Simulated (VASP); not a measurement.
# In2Bi: pressure against volume scale, fitted and tested on a withheld row

System: In2Bi, 4 In and 2 Bi in the cell, space group P6_3/mmc. From the study “In2Bi: structure and properties in VASP”.

Method: r2SCAN; plane waves and PAW (In_d, Bi_d) (VASP 6.6.1). Settings shared by all rows: PAW datasets (In_d, Bi_d), PAW release PBE 64, 5×5×4 k-mesh, ENCUT 400 eV, ISMEAR 1, SIGMA 0.2 eV. Spin-orbit coupling is left out, and with elements this heavy it would split and shift bands near the Fermi level. The k-sampling is coarse for a metal, so the Fermi level, pressures and the shape of the cell carry errors. On so coarse a mesh, imaginary modes of a metal may be numerical noise or a true instability. No search among competing phases was made, and a listed structure need not be the one stable at ambient conditions. All values are for a static lattice at zero temperature.

The table, with one value held back:

```
volume scale  pressure (GPa)
        0.94               ?
        0.96           2.010
        0.98           0.887
           1          -0.023
        1.02          -0.823
        1.04          -1.533
        1.06          -2.156
```

**Question.** Fit the rows given and predict the pressure at volume scale = 0.94.

**Law.** The bulk modulus is B = −dP/d ln V, and it changes with volume, so the pressure is fitted as a parabola in u = ln(V/1). In symbols, P = c0 + c1 u + c2 u², with pressure in GPa.

**Fit.** Least squares on 6 rows gives c0 = -0.020528, c1 = -43.9806 and c2 = 129.705.

```
volume scale          u  computed      fit  computed − fit
        0.96  -0.040822     2.010   1.9910          0.0190
        0.98  -0.020203     0.887   0.9209         -0.0339
           1          0    -0.023  -0.0205         -0.0025
        1.02   0.019803    -0.823  -0.8406          0.0176
        1.04   0.039221    -1.533  -1.5460          0.0130
        1.06   0.058269    -2.156  -2.1428         -0.0132
```

At V = 1, where u = 0, the slope gives B = −dP/d ln V = 44 GPa. The fit crosses zero pressure at u = -4.7e-4, V = 0.9995.

Shape and fractional positions are held, so this modulus can lie above that of a cell free to relax.

**Prediction.** At volume scale = 0.94, u = -0.061875, so the law predicts 3.1974 GPa. The computed value is 3.189 GPa, 0.0084 below the prediction (0.3 % of it). The row lies beyond the fitted rows, so this is an extrapolation. The miss is smaller than the rms residual of the fit, 0.0190.

Measured cost of this study's runs, whether or not they are used above (VASP, SCF, r2SCAN, In2Bi, 6 atoms, k-mesh 5×5×4, cutoff 400 eV): 7 runs, 55 to 65 s each, on 4 MPI ranks of Intel Xeon Platinum 8488C (Sapphire Rapids), shared host.

[Lines on the potential files, build, host, timing and source positions are cut from VASP's logs without a mark.]

[Logs are printed without paths, hosts, clocks, repeated set-up lines and the standing remarks that a program may print on its own settings, such as how far it seeks lower states.]

[Hosts, paths, dates, database ids (printed as entryN), source tags and the programs' standing remarks are cut or masked in the printed files.]

[A measured line is paired with the nearest computed mode of its activity, which favours agreement.]

[In band tables of VASP the shares of atoms and orbitals are scaled to a sum of 1 inside the atoms' spheres.]
